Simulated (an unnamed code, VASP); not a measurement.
# TiO2 (Rutile): VASP beside the unnamed code

Aim: how closely do two programs agree when they are given the same cell, functional and k mesh? The cell is taken from a series of runs on this material, whose earlier steps may have relaxed, scaled, displaced or heated it; both programs get it as it stands.

Method: plane waves, with VASP 6.6.1 beside it; HSE06, in unnamed-code development build.

**1. The starting structure**

It takes space group P4_2/mnm (No. 136, tetragonal). The conventional cell has a = 4.592 Å, b = 4.592 Å, c = 2.957 Å, α = 90.00°, β = 90.00°, γ = 90.00°. Nearest to Ti lie 6 O at 1.95 to 1.98 Å. Nearest to O lie 3 Ti at 1.95 to 1.98 Å. Farther neighbours and most contacts between anions are not listed.

As a file:

```xyz
6
Lattice="4.5922 0.0000 0.0000 0.0000 4.5922 0.0000 0.0000 0.0000 2.9574" Properties=species:S:1:pos:R:3 pbc="T T T"
Ti    2.2961    2.2961    1.4787
Ti    0.0000    0.0000    0.0000
O     3.6931    0.8991    1.4787
O     3.1952    3.1952    0.0000
O     0.8991    3.6931    1.4787
O     1.3970    1.3970    0.0000
```

**2. VASP: single point, HSE06**

With cell and atoms fixed, the geometry can't cause a difference; cores, projectors, grids and the points listed under the comparison can.

Lines of VASP's logs that name or quote its potential files are left out.

The run reads the wave functions of an earlier VASP run, which isn't shown here.

Contents of INCAR:

```
SYSTEM = TiO2
PREC = Accurate
ENCUT = 520
EDIFF = 1E-06
NELM = 100
ISMEAR = 0
SIGMA = 0.01
LREAL = .FALSE.
ALGO = Normal
LHFCALC = .TRUE.
AEXX = 0.25
GGA = PE
HFSCREEN = 0.208
LASPH = .TRUE.
NBANDS = 30
PRECFOCK = Fast
LORBIT = 11
LWAVE = .FALSE.
LCHARG = .FALSE.
KPAR = 4
NCORE = 2
ISIF = 2
```

Contents of POSCAR:

```
TiO2
1.0
    4.5922000000      0.0000000000      0.0000000000
    0.0000000000      4.5922000000      0.0000000000
    0.0000000000      0.0000000000      2.9574000000
Ti O
2 4
Direct
    0.5000000000      0.5000000000      0.5000000000
    0.0000000000      0.0000000000      0.0000000000
    0.8042133099      0.1957866901      0.5000000000
    0.6957866901      0.6957866901      0.0000000000
    0.1957866901      0.8042133099      0.5000000000
    0.3042133099      0.3042133099      0.0000000000
```

Contents of KPOINTS:

```
Automatic mesh
0
Gamma
3 3 5
0 0 0
```

The projector-augmented-wave data sets are Ti_sv and O (PBE family, release 64).

Launch:

```bash
> mpirun -np 8 vasp_std
```

Numbers of over 12 decimals in the logs are rounded to 6 here.

The program printed:

```text
[banner, memory and clock lines left out]
running    8 mpi-ranks, on    1 nodes
 distrk:  each k-point on    2 cores,    4 groups
 distr:  one band on    2 cores,    1 groups

 POSCAR found type information on POSCAR TiO
 POSCAR found :  2 types and       6 ions
 LDA part: xc-table for (Slater+PW92), standard interpolation
 found WAVECAR, reading the header
 POSCAR, INCAR and KPOINTS ok, starting setup
 FFT: planning ... GRIDC
 FFT: planning ... GRID_SOFT
 FFT: planning ... GRID
 reading WAVECAR
 the WAVECAR file was read successfully
 initial charge from wavefunction
 entering main loop
       N       E                     dE             d eps       ncg     rms          rms(c)
DAV:   1    -0.665094381014E+02   -0.66509E+02   -0.28802E+00   546   0.158E+01    0.444E+00
DAV:   2    -0.662300383386E+02    0.27940E+00   -0.79660E-01   616   0.120E+01    0.140E+00
DAV:   3    -0.662611509729E+02   -0.31113E-01   -0.24030E-01   754   0.385E+00    0.111E+00
DAV:   4    -0.662502703654E+02    0.10881E-01   -0.45829E-02   692   0.213E+00    0.453E-01
DAV:   5    -0.662522970521E+02   -0.20267E-02   -0.10185E-02   594   0.658E-01    0.263E-01
DAV:   6    -0.662518677196E+02    0.42933E-03   -0.12342E-03   642   0.431E-01    0.130E-01
DAV:   7    -0.662520007791E+02   -0.13306E-03   -0.51058E-04   602   0.148E-01    0.943E-02
DAV:   8    -0.662520049206E+02   -0.41415E-05   -0.10742E-04   716   0.133E-01    0.521E-02
DAV:   9    -0.662520218544E+02   -0.16934E-04   -0.29975E-05   626   0.510E-02    0.306E-02
DAV:  10    -0.662520269248E+02   -0.50704E-05   -0.45188E-06   634   0.225E-02    0.184E-02
DAV:  11    -0.662520302387E+02   -0.33139E-05   -0.25878E-06   540   0.109E-02    0.121E-02
DAV:  12    -0.662520317658E+02   -0.15271E-05   -0.55574E-07   330   0.841E-03    0.755E-03
DAV:  13    -0.662520325500E+02   -0.78423E-06   -0.39762E-07   324   0.554E-03
   1 F= -.66252033E+02 E0= -.66252033E+02  d E =-.507073E-65
```

From OUTCAR (step 2):

```text
ion  position               nearest neighbor table
   1  0.500  0.500  0.500-   4 1.95   6 1.95   4 1.95   6 1.95   5 1.98   3 1.98
   2  0.000  0.000  0.000-   3 1.95   5 1.95   3 1.95   5 1.95   4 1.98   6 1.98
   3  0.804  0.196  0.500-   2 1.95   2 1.95   1 1.98
   4  0.696  0.696  0.000-   1 1.95   1 1.95   2 1.98
   5  0.196  0.804  0.500-   2 1.95   2 1.95   1 1.98
   6  0.304  0.304  0.000-   1 1.95   1 1.95   2 1.98

  LATTYP: Found a simple tetragonal cell.
 ALAT       =     4.5922000000
 C/A-ratio  =     0.6440050520

 Subroutine GETGRP returns: Found 16 space group operations
 (whereof  8 operations were pure point group operations)

The static configuration has the point symmetry D_2h.
 The point group associated with its full space group is D_4h.

 Found      9 irreducible k-points:

   k-points           NKPTS =      9   k-points in BZ     NKDIM =     45   number of bands    NBANDS=     30

   dimension x,y,z NGX =    36 NGY =   36 NGZ =   24
   dimension x,y,z NGXF=    72 NGYF=   72 NGZF=   48

   ENCUT  =  520.0 eV  38.22 Ry    6.18 a.u.   8.54  8.54  5.50*2*pi/ulx,y,z

   NELECT =      48.0000    total number of electrons

 k-points in reciprocal lattice and weights: Automatic mesh
   0.00000000  0.00000000  0.00000000       0.022
   0.33333333  0.00000000  0.00000000       0.089
   0.33333333  0.33333333  0.00000000       0.089
   0.00000000  0.00000000  0.20000000       0.044
   0.33333333  0.00000000  0.20000000       0.178
   0.33333333  0.33333333  0.20000000       0.178
   0.00000000  0.00000000  0.40000000       0.044
   0.33333333  0.00000000  0.40000000       0.178
   0.33333333  0.33333333  0.40000000       0.178

  exchange ACFDT corr.  =         0.00000000  see jH, gK, PRB 81, 115126

 average (electrostatic) potential at core
       1 -71.4393       2 -71.4393       3 -62.9399       4 -62.9399       5 -62.9399
       6 -62.9399

 E-fermi :   4.0442

 k-point     1 :       0.0000    0.0000    0.0000
  band No.  band energies     occupation
    ...
     20       1.7003      2.00000
     21       3.1647      2.00000
     22       3.4737      2.00000
     23       3.4737      2.00000
     24       3.9253      2.00000
     25       7.2614      0.00000
     26       7.5658      0.00000
     27       7.8566      0.00000
     28       7.9568      0.00000
     29       7.9568      0.00000
    ...

 k-point     2 :       0.3333    0.0000    0.0000
  band No.  band energies     occupation
    ...
     20       1.7956      2.00000
     21       1.8570      2.00000
     22       2.5695      2.00000
     23       2.9696      2.00000
     24       3.4811      2.00000
     25       7.7373      0.00000
     26       8.0308      0.00000
     27       8.3562      0.00000
     28       8.4337      0.00000
     29       8.5497      0.00000
    ...

 k-point     3 :       0.3333    0.3333    0.0000
  band No.  band energies     occupation
    ...
     20       1.9665      2.00000
     21       2.1365      2.00000
     22       2.3269      2.00000
     23       2.5550      2.00000
     24       3.1860      2.00000
     25       7.3090      0.00000
     26       7.8435      0.00000
     27       7.9780      0.00000
     28       8.4050      0.00000
     29       9.0320      0.00000
    ...

  Total       -0.7566912     -0.7566912     -1.0739984      0.0000000      0.0000000      0.0000000
  in kB      -19.4391656    -19.4391656    -27.5906911      0.0000000      0.0000000      0.0000000
  external PRESSURE =     -22.1563407 kB  Pullay stress =       0.0000000 kB

  energy-cutoff  :      520.00
  volume of cell :       62.37
      direct lattice vectors                 reciprocal lattice vectors
     4.592200000  0.000000000  0.000000000     0.217760550  0.000000000  0.000000000
     0.000000000  4.592200000  0.000000000     0.000000000  0.217760550  0.000000000
     0.000000000  0.000000000  2.957400000     0.000000000  0.000000000  0.338134848

 POSITION                                       TOTAL-FORCE (eV/Angst)
 -----------------------------------------------------------------------------------
      2.29610      2.29610      1.47870         0.000000      0.000000     -0.000000
      0.00000      0.00000      0.00000         0.000000      0.000000     -0.000000
      3.69311      0.89909      1.47870         0.115834     -0.115834      0.000000
      3.19519      3.19519      0.00000        -0.115834     -0.115834      0.000000
      0.89909      3.69311      1.47870        -0.115834      0.115834     -0.000000
      1.39701      1.39701      0.00000         0.115834      0.115834     -0.000000
 -----------------------------------------------------------------------------------
    total drift:                                0.000001      0.000002      0.000004

  FREE ENERGIE OF THE ION-ELECTRON SYSTEM (eV)
  ---------------------------------------------------
  free  energy   TOTEN  =       -66.2520325500 eV

  energy  without entropy=      -66.2520325500  energy(sigma->0) =      -66.25203255

 total charge
# of ion       s       p       d       tot
------------------------------------------
    1        2.227   6.320   1.572  10.118
    2        2.227   6.320   1.572  10.118
    3        1.574   3.547   0.000   5.121
    4        1.574   3.547   0.000   5.121
    5        1.574   3.547   0.000   5.121
    6        1.574   3.547   0.000   5.121
--------------------------------------------------
tot         10.749  26.827   3.143  40.719

[... 3 further parts left out ...]
```

This run has no spin polarisation, so a moment on Ti, if there is one, isn't seen. The k-mesh is coarse for exact exchange; levels may shift by about 0.1 eV on a finer one.

[end of part 1 of 2]

[Lines on the potential files, build, host, timing and source positions are cut from VASP's logs without a mark.]

[Logs are printed without paths, hosts, clocks, repeated set-up lines and the standing remarks that a program may print on its own settings, such as how far it seeks lower states.]

[Hosts, paths, dates, database ids (printed as entryN), source tags and the programs' standing remarks are cut or masked in the printed files.]

[VASP runs that did not converge can be left out without a line of their own.]
